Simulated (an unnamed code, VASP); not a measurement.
# Cross-check of HfO2 between VASP and the unnamed code, part 2 of 2

Wanted: the spread between two codes on one cell, functional and k mesh. The cell is taken from a series of runs on this material, whose earlier steps may have relaxed, scaled, displaced or heated it; both programs get it as it stands.

VASP 6.6.1 and the unnamed code.

So far: Starting point; VASP: zone-centre phonons, PBEsol.

### Step 2. VASP: zone-centre phonons, PBEsol (continued)

Level of this step: PBEsol; plane waves and PAW (O, Hf_pv) (VASP).

Numbers of over 12 decimals in the logs are rounded to 6 here.

From OUTCAR (step 2):

```text
ion  position               nearest neighbor table
   1  0.250  0.250  0.250-   3 2.18   3 2.18   3 2.18   3 2.18
   2  0.750  0.750  0.750-   3 2.18   3 2.18   3 2.18   3 2.18
   3  0.000  0.000  0.000-   2 2.18   2 2.18   1 2.18   1 2.18   2 2.18   1 2.18   2 2.18   1 2.18

  LATTYP: Found a body centered tetragonal cell.
 ALAT       =     3.5728082598
 C/A-ratio  =     1.3977978813

 Subroutine GETGRP returns: Found 16 space group operations
 (whereof 16 operations were pure point group operations)

The static configuration has the point symmetry D_4h.

 Found     59 irreducible k-points:

   k-points           NKPTS =     59   k-points in BZ     NKDIM =     59   number of bands    NBANDS=     17

   dimension x,y,z NGX =    28 NGY =   28 NGZ =   30
   dimension x,y,z NGXF=    56 NGYF=   56 NGZF=   60

   ENCUT  =  600.0 eV  44.10 Ry    6.64 a.u.   7.09  7.09  7.14*2*pi/ulx,y,z

   NELECT =      22.0000    total number of electrons

 k-points in reciprocal lattice and weights: Automatic mesh
   0.00000000  0.00000000  0.00000000       0.002
   0.12500000  0.00000000  0.00000000       0.016
   0.25000000  0.00000000  0.00000000       0.016
   0.37500000 -0.00000000  0.00000000       0.016
   0.50000000  0.00000000  0.00000000       0.008
   0.12500000  0.12500000  0.00000000       0.004
   0.25000000  0.12500000  0.00000000       0.016
   0.37500000  0.12500000  0.00000000       0.016
   0.50000000  0.12500000  0.00000000       0.016
[...]
-0.37500000  0.12500000  0.50000000       0.008
  -0.25000000  0.25000000  0.50000000       0.004

 average (electrostatic) potential at core
       1 -69.4183       2 -69.4183       3 -36.8108

  Total       -0.8239366     -0.8239366      0.2916505      0.0000000     -0.0000000      0.0000000
  in kB      -41.4153035    -41.4153035     14.6598580      0.0000000     -0.0000000      0.0000000
  external PRESSURE =     -22.7235830 kB  Pullay stress =       0.0000000 kB

  energy-cutoff  :      600.00
  volume of cell :       31.87
      direct lattice vectors                 reciprocal lattice vectors
     0.000000000  2.526356948  2.497031908    -0.197913442  0.197913442  0.200237730
     2.526356948  0.000000000  2.497031908     0.197913442 -0.197913442  0.200237730
     2.526356948  2.526356948  0.000000000     0.197913442  0.197913442 -0.200237730

 POSITION                                       TOTAL-FORCE (eV/Angst)
 -----------------------------------------------------------------------------------
      1.26318      1.26318      1.24852         0.000000      0.000000      0.000000
      3.78954      3.78954      3.74555        -0.000000     -0.000000      0.000000
      0.00000      0.00000      0.00000         0.000000     -0.000000     -0.000000
 -----------------------------------------------------------------------------------
    total drift:                                0.000000      0.000000      0.000000

 MACROSCOPIC STATIC DIELECTRIC TENSOR (including local field effects in DFT)
 ------------------------------------------------------
           5.346657     0.000000     0.000000
           0.000000     5.346657     0.000000
           0.000000     0.000000     5.265898
 ------------------------------------------------------

 PIEZOELECTRIC TENSOR (including local field effects)  for field in x, y, z        (C/m^2)
          XX          YY          ZZ          XY          YZ          ZX
  --------------------------------------------------------------------------------
  x     0.00000     0.00000     0.00000     0.00000     0.00000     0.00000
  y     0.00000     0.00000     0.00000     0.00000     0.00000     0.00000
  z     0.00000     0.00000     0.00000     0.00000     0.00000     0.00000

 BORN EFFECTIVE CHARGES (including local field effects) (in |e|, cummulative output)
 ---------------------------------------------------------------------------------
 ion    1
    1    -2.77621     0.00000     0.00000
    2     0.00000    -2.77621     0.00000
    3     0.00000     0.00000    -2.73608
 ion    2
    1    -2.77621     0.00000     0.00000
    2     0.00000    -2.77621     0.00000
    3     0.00000     0.00000    -2.73608
 ion    3
    1     5.55243     0.00000     0.00000
    2     0.00000     5.55243     0.00000
    3     0.00000     0.00000     5.47217

 Eigenvectors and eigenvalues of the dynamical matrix
 ----------------------------------------------------

   1 f  =   17.873886 THz   112.304939 2PiTHz  596.208667 cm-1    73.920420 meV
             X         Y         Z           dx          dy          dz
      1.263178  1.263178  1.248516     0.000000   -0.000000   -0.707107
      3.789535  3.789535  3.745548    -0.000000    0.000000    0.707107
      0.000000  0.000000  0.000000     0.000000    0.000000    0.000000

   2 f  =   17.261576 THz   108.457681 2PiTHz  575.784197 cm-1    71.388110 meV
             X         Y         Z           dx          dy          dz
      1.263178  1.263178  1.248516    -0.394550    0.586797   -0.000000
      3.789535  3.789535  3.745548     0.394550   -0.586797    0.000000
      0.000000  0.000000  0.000000    -0.000000    0.000000    0.000000

   3 f  =   17.261576 THz   108.457681 2PiTHz  575.784197 cm-1    71.388110 meV
             X         Y         Z           dx          dy          dz
      1.263178  1.263178  1.248516    -0.586797   -0.394550    0.000000
      3.789535  3.789535  3.745548     0.586797    0.394550   -0.000000
      0.000000  0.000000  0.000000     0.000000   -0.000000   -0.000000

   4 f  =    7.199258 THz    45.234272 2PiTHz  240.141396 cm-1    29.773725 meV
             X         Y         Z           dx          dy          dz
      1.263178  1.263178  1.248516    -0.000000   -0.000000   -0.650975
      3.789535  3.789535  3.745548    -0.000000   -0.000000   -0.650975
      0.000000  0.000000  0.000000    -0.000000    0.000000    0.390465

   5 f  =    7.132921 THz    44.817462 2PiTHz  237.928621 cm-1    29.499376 meV
             X         Y         Z           dx          dy          dz
      1.263178  1.263178  1.248516     0.651023   -0.000000   -0.000000
      3.789535  3.789535  3.745548     0.651023   -0.000000    0.000000
      0.000000  0.000000  0.000000    -0.390305    0.000000   -0.000000

   6 f  =    7.132921 THz    44.817462 2PiTHz  237.928621 cm-1    29.499376 meV
             X         Y         Z           dx          dy          dz
      1.263178  1.263178  1.248516    -0.000000   -0.651023    0.000000
      3.789535  3.789535  3.745548    -0.000000   -0.651023    0.000000
      0.000000  0.000000  0.000000     0.000000    0.390305   -0.000000

   7 f/i=    0.003099 THz     0.019473 2PiTHz    0.103380 cm-1     0.012818 meV
             X         Y         Z           dx          dy          dz
      1.263178  1.263178  1.248516    -0.275986    0.001054   -0.000000
      3.789535  3.789535  3.745548    -0.275986    0.001054   -0.000000
      0.000000  0.000000  0.000000    -0.920679    0.003516   -0.000000

   8 f/i=    0.003099 THz     0.019473 2PiTHz    0.103380 cm-1     0.012818 meV
             X         Y         Z           dx          dy          dz
      1.263178  1.263178  1.248516     0.001054    0.275986   -0.000000
      3.789535  3.789535  3.745548     0.001054    0.275986   -0.000000
      0.000000  0.000000  0.000000     0.003516    0.920679   -0.000000

   9 f/i=    0.004374 THz     0.027485 2PiTHz    0.145914 cm-1     0.018091 meV
             X         Y         Z           dx          dy          dz
      1.263178  1.263178  1.248516     0.000000    0.000000    0.276100
      3.789535  3.789535  3.745548     0.000000    0.000000    0.276100
      0.000000  0.000000  0.000000     0.000000    0.000000    0.920618

 MACROSCOPIC STATIC DIELECTRIC TENSOR IONIC CONTRIBUTION
 ------------------------------------------------------
          30.944364     0.000000     0.000000
           0.000000    30.944364    -0.000000
           0.000000    -0.000000    29.490235
 ------------------------------------------------------

 ELASTIC MODULI CONTR FROM IONIC RELAXATION (kBar)
 Direction    XX          YY          ZZ          XY          YZ          ZX
 --------------------------------------------------------------------------------
 XX           0.0000      0.0000      0.0000      0.0000      0.0000      0.0000
 YY           0.0000      0.0000      0.0000      0.0000      0.0000      0.0000
 ZZ           0.0000      0.0000      0.0000      0.0000      0.0000      0.0000
 XY           0.0000      0.0000      0.0000   -292.8567      0.0000      0.0000
 YZ           0.0000      0.0000      0.0000      0.0000   -299.4080      0.0000
 ZX           0.0000      0.0000      0.0000      0.0000      0.0000   -287.0552
 --------------------------------------------------------------------------------

 PIEZOELECTRIC TENSOR IONIC CONTR  for field in x, y, z        (C/m^2)
          XX          YY          ZZ          XY          YZ          ZX
  --------------------------------------------------------------------------------
  x     0.00000     0.00000     0.00000    -0.00000     0.00000    -0.00000
  y     0.00000     0.00000     0.00000    -0.00000     0.00000     0.00000
  z     0.00000     0.00000     0.00000     0.00000    -0.00000    -0.00000
```

### Step 3. The unnamed code: zone-centre phonons, PBEsol

The unnamed code runs on its PAW soft_1 files.

The same cell, functional and mesh now go to the unnamed code, which takes its cutoff from its data sets.

input.yaml

```yaml
crystal:
  lattice:
    - [0.0, 2.5263569484, 2.4970319079]
    - [2.5263569484, 0.0, 2.4970319079]
    - [2.5263569484, 2.5263569484, 0.0]
  atoms:
    - { symbol: O, position: [0.25, 0.25, 0.25] }
    - { symbol: O, position: [0.75, 0.75, 0.75] }
    - { symbol: Hf, position: [0.0, 0.0, 0.0] }
kpoints:
  mp_grid: { grid: [8, 8, 8] }
hamiltonian:
  xc: pbesol
  pseudopotentials: { kind: paw, paw: { folder: soft_1 }, xc_functional: pbe }
scf:
  occupations: { method: fixed }
output:
  eigenvalues: true
phonons:
  method: dfpt
  dielectric: true
  rigid_motions: translations
```

Launch:

```
dft run input.yaml --threads 4 --pin off --max-ram 10240MiB --backend cpu --events-out ev --progress --plain --runs-dir out
```

What it wrote:

```text
Engine: dft, aarch64-unknown-linux-gnu
Pseudopotentials: kind: paw
Pseudopotential: O, paw, valence charge 6, recommended cutoff 420 eV (normal), soft_1/O.paw
Pseudopotential: Hf, paw, valence charge 26, recommended cutoff 420 eV (normal), soft_1/Hf.paw
Functional definition: PBEsol
  exchange = pbesol_x
  correlation = pbesol_c
Crystal: 3 atoms, lattice volume = 31.875 Å³
Basis set: ecut = 420 eV, 609 PW (Γ), exchange–correlation on 48×48×48 points (8 copies of the dense FFT grid, shifted against one another)
Bands: 23, of which v1, the nominal top of the filled ones, is band 19 counted from 1 (18 counted from 0)
Symmetry: 16 space group operations
k-points: 260 of 512 (irreducible under 1 space group operation, time reversal used)
Non-local potential: O, projectors of the file, l = 0: 2, l = 1: 2, l = 2: 1
Non-local potential: Hf, projectors of the file, l = 0: 3, l = 1: 2, l = 2: 2, l = 3: 3
PAW form: soft (Blöchl's): semilocal exchange-correlation on the pseudo side does not see the compensation charge
PAW frozen core: O, regenerated for the run's functional, and the local potential with it (the file was generated under x = pbe(κ = 0.804, μ = 0.219515), c = pbe(β = 0.066725))
PAW frozen core: Hf, regenerated for the run's functional, and the local potential with it (the file was generated under x = pbe(κ = 0.804, μ = 0.219515), c = pbe(β = 0.066725))
PAW one-centre angular grid: O, 110 points (default); XC on 64 Gauss nodes
PAW one-centre angular grid: Hf, 590 points (default); XC on 64 Gauss nodes
Initial density: superposition of atomic densities (chi_scale 0.1, normalization cell, long waves kept (reshape's long-wave potential 0.00 eV rms))
Initial wavefunctions: pseudopotential atomic-orbital guess
Functional: x = pbesol(κ = 0.804, μ = 0.123457), c = pbesol(β = 0.046)
SCF iter   1: F=—  HF=-16726.431392 eV  |F-HF|=—  |Δ(HF+E_count)|=         —  Δρ=9.05e-2  dr2=1.92e0  ethr=3.10e-3  ⟨swp⟩=4.1  Hψ=19651  notcnv=0  defer=499
preconditioner: auto → none  [insulator: Δε(μ)=2.922 eV  Ē_g=19.316 eV  n_scr=14 (ndim 8)  ℏωp=39.5 eV  f_vac=0.000  ε∞_Penn≈5.2]
SCF iter   2: F=—  HF=-16725.931778 eV  |F-HF|=—  |Δ(HF+E_count)|=   5.00e-1  Δρ=3.74e-2  dr2=3.85e-1  ethr=3.10e-3  ⟨swp⟩=2.2  Hψ=14029  notcnv=0  defer=469
SCF iter   3: F=—  HF=-16725.858467 eV  |F-HF|=—  |Δ(HF+E_count)|=   7.33e-2  Δρ=2.62e-2  dr2=1.15e-1  ethr=1.01e-3  ⟨swp⟩=2.0  Hψ=10399  notcnv=0  defer=520
SCF iter   4: F=—  HF=-16725.841964 eV  |F-HF|=—  |Δ(HF+E_count)|=   1.65e-2  Δρ=5.65e-3  dr2=5.02e-3  ethr=3.03e-4  ⟨swp⟩=2.9  Hψ=12084  notcnv=0  defer=520
SCF iter   5: F=—  HF=-16725.844843 eV  |F-HF|=—  |Δ(HF+E_count)|=   2.88e-3  Δρ=2.59e-3  dr2=7.25e-4  ethr=1.32e-5  ⟨swp⟩=2.0  Hψ=12025  notcnv=0  defer=520
SCF iter   6: F=—  HF=-16725.845158 eV  |F-HF|=—  |Δ(HF+E_count)|=   3.15e-4  Δρ=2.20e-4  dr2=4.99e-6  ethr=1.91e-6  ⟨swp⟩=2.0  Hψ=9888  notcnv=0  defer=520
SCF iter   7: F=—  HF=-16725.845157 eV  |F-HF|=—  |Δ(HF+E_count)|=   1.04e-6  Δρ=1.78e-5  dr2=6.95e-8  ethr=1.31e-8  ⟨swp⟩=2.1  Hψ=10799  notcnv=0
SCF iter   8: F=—  HF=-16725.845159 eV  |F-HF|=—  |Δ(HF+E_count)|=   2.17e-6  Δρ=2.03e-6  dr2=5.82e-10  ethr=1.83e-10  ⟨swp⟩=2.1  Hψ=10960  notcnv=0
SCF iter   9: F=-16725.845159 eV  HF=-16725.845159 eV  |F-HF|=3.64e-12  |Δ(HF+E_count)|=  7.64e-10  Δρ=2.99e-7  dr2=1.43e-11  ethr=1.00e-12  ⟨swp⟩=8.5  Hψ=40852  notcnv=0
SCF 1 converged in 9 iterations: F = -16725.845159 eV  dr2 = 1.43e-11
  greatest PAW one-centre occupation: 0.999 electrons in one spin orbital (limit 2), on the Hf atom at site 2 (counted from 0), in its partial waves of l = 3
NSCF: frozen V_eff on 3 k-points
DFPT response loops at Γ: preconditioner auto → none (the input reference at scf.mixing.eps_inf says where Resta's filter doesn't serve); β = 0.50; Broyden in place of MSR1
SCF converged after 9 iterations
Free energy (F): -16725.845159 eV
Harris-Foulkes:  -16725.845159 eV  (|F-HF|=3.64e-12)
Internal energy: -16725.845159 eV  (E = F + TS)
E sigma→0 (E₀):  -16725.845159 eV
Fermi energy:    15.186705 eV
--- Per-component energies (eV) ---
  E_band       = 18.996715
  E_kinetic    = 743.295768
  E_local      = -6915.837495  (includes V_loc(G=0)·N_el)
  E_nonlocal   = 176.568664
  E_hartree    = 3301.960868
  E_xc         = -406.222687
  E_vxc        = -436.529294  (∫ρ·V_xc dr)
  E_paw        = -7892.929945  (= ΣΔE_a)
  E_vpaw       = -152.424074  (= ΣTr[D̂ρ^β])
  E_aug_tail   = 0.001689  (compensation charges beyond the density's cutoff)
  E_ewald      = -5734.003652
  E_core_change = 1.321632  (= ΣΔE_core)
  E_smearing   = -0.000000  (= −TS)
  E_closure    = 0.000000  (closes the sum)
  Σ components = -16725.845159   (vs F -16725.845159, Δ=0.00e0)
--- Band table (eV; the first three rows and the last of 260) ---
  k-point 0: bands = [... 15 lower, 9.5111, 14.4121, 14.4121, 14.5701, 18.8563, 18.9788, 20.8684, 25.7806]
  k-point 1: bands = [... 15 lower, 9.9651, 13.9720, 14.1109, 14.2299, 19.1771, 19.2808, 21.4799, 25.0311]
  k-point 2: bands = [... 15 lower, 11.0060, 13.0499, 13.5806, 13.6592, 19.6658, 19.7121, 22.1100, 24.4612]
  k-point 259: bands = [... 15 lower, 11.9185, 12.2859, 13.2075, 13.2230, 19.6629, 19.7140, 22.2479, 23.9558]
--- Phonons (Γ-DFPT): 4 representative perturbations + reference, on 260 of 512 k-points (Σ response iterations 18) ---
  k mesh reduced under 1 symmetry operation, with k and −k counted as one. Each operation leaves every solved perturbation unchanged. A smaller set is not considered because the run solves the response to a homogeneous field
  ASR residual: 6.398e-5 → 0.000e0 eV/Å²; symmetrization residual: 8.300e-7 eV/Å²
  ASR residual per site (eV/Å²): 6.40e-5 6.40e-5 2.50e-5
  Γ frequencies (cm⁻¹): 0.00 0.00 0.00 242.37 242.37 244.38 579.39 579.39 599.50
  ε∞ (high-frequency dielectric tensor):
        5.405503     0.000000     0.000000
       -0.000000     5.405503    -0.000000
        0.000000     0.000000     5.323374
  ε⁰ (static dielectric tensor: ions relaxed, cell fixed):
       35.715275     0.000000    -0.000000
        0.000000    35.715275    -0.000000
       -0.000000    -0.000000    34.261908
  ε⁰ − ε∞ (ionic part):
       30.309772     0.000000    -0.000000
        0.000000    30.309772    -0.000000
       -0.000000    -0.000000    28.938534
  softest optical mode at Γ: 242.37 cm⁻¹; the repairs (sum rule, projections) moved no ω² at Γ by more than (1.10 cm⁻¹)²
  Born effective charges Z* (e; rows j = field, columns β = displacement):
    site 0:
        -2.79709   -0.00000    0.00000
         0.00000   -2.79709    0.00000
         0.00000   -0.00000   -2.75575
    site 1:
        -2.79709   -0.00000    0.00000
         0.00000   -2.79709    0.00000
         0.00000   -0.00000   -2.75575
    site 2:
         5.59418    0.00000   -0.00000
        -0.00000    5.59418   -0.00000
        -0.00000    0.00000    5.51149
  Z* charge neutrality: 1.146e-5 e pre-enforcement
  k-mesh period / interband length: 28.4 Å / 1.36 Å = 20.90 at k = (0.0000, 0.0000, 0.0000), direct gap 4.286 eV — 14 or more, which is no proof of convergence
  optical modes at Γ without the LO–TO term, one row a degenerate level:
      ω (cm⁻¹)  modes    IR ((D/Å)²/amu)
        242.37      2            53.2179
        244.38      1            25.8281
        579.39      2             0.0000
        599.50      1             0.0000
  optical modes at Γ + LO–TO along q̂ = [1.0000, 0.0000, 0.0000]:
      ω (cm⁻¹)  modes    IR ((D/Å)²/amu)
        242.37      1            26.6089
        244.38      1            25.8281
[...]
optical modes at Γ + LO–TO along q̂ = [0.0000, 1.0000, 0.0000]:
      ω (cm⁻¹)  modes    IR ((D/Å)²/amu)
[...]
244.38      1            25.8281
        579.39      2             0.0000
        599.50      1             0.0000
        623.00      1            26.6089
  optical modes at Γ + LO–TO along q̂ = [0.0000, 0.0000, 1.0000]:
      ω (cm⁻¹)  modes    IR ((D/Å)²/amu)
        242.37      2            53.2179
        579.39      2             0.0000
        599.50      1             0.0000
        619.98      1            25.8281
```

The job ended after 37 s (4 threads of Arm Neoverse V2, shared host; peak memory 1 GiB).

### Step 4. Side by side

Known differences besides the potentials themselves: fixed occupations in the unnamed code, narrow Gaussian smearing in VASP; the data sets hold 38 valence electrons in the unnamed code (on its PAW soft_1 files) and 22 in VASP; the cutoff is 420 eV in the unnamed code and 600 eV in VASP; the unnamed code makes its cores anew for this functional, VASP keeps those of its PBE data sets. Total energies have different zeros and are not compared.

The two programs side by side:

```tsv
quantity	unnamed code	VASP	difference
ε∞ xx	5.41	5.35	+1.10 %
ε∞ yy	5.41	5.35	+1.10 %
ε∞ zz	5.32	5.27	+1.09 %
Born charge of O1 (mean of the diagonal) (e)	-2.78	-2.76	-0.02
Born charge of Hf3 (mean of the diagonal) (e)	5.57	5.53	+0.04
optical mode 1 to 2 (cm⁻¹)	242.4	237.9	+1.87 %
optical mode 3 (cm⁻¹)	244.4	240.1	+1.77 %
optical mode 4 to 5 (cm⁻¹)	579.4	575.8	+0.63 %
optical mode 6 (cm⁻¹)	599.5	596.2	+0.55 %
```

Modes are paired by rising frequency, not by their patterns, so a pair may set unlike modes beside each other; they are those without the splitting of longitudinal modes.

### Step 5. What came out

| Property | Result |
| --- | --- |
| r.m.s. difference of the optical zone-centre modes, each program's sorted by frequency (zone-centre phonons, PBEsol) | 4.0 cm⁻¹ |
| difference in optical mode 1 to 2 (zone-centre phonons, PBEsol) | +1.9 % |

In words: The r.m.s. difference of the optical zone-centre modes, each program's sorted by frequency is 4.0 cm⁻¹ (zone-centre phonons, PBEsol). The data sets hold unlike numbers of valence electrons (38 in the unnamed code and 22 in VASP), so part of the differences may come from the potentials. Among the rows given in per cent, the largest difference of the zone-centre phonons, PBEsol pair is in optical mode 1 to 2, +1.9 %. How closely two codes agree says nothing of how well the functional describes the real material.

[Lines on the potential files, build, host, timing and source positions are cut from VASP's logs without a mark.]

[Logs are printed without paths, hosts, clocks, repeated set-up lines and the standing remarks that a program may print on its own settings, such as how far it seeks lower states.]

[Hosts, paths, dates, database ids (printed as entryN), source tags and the programs' standing remarks are cut or masked in the printed files.]

[VASP runs that did not converge can be left out without a line of their own.]
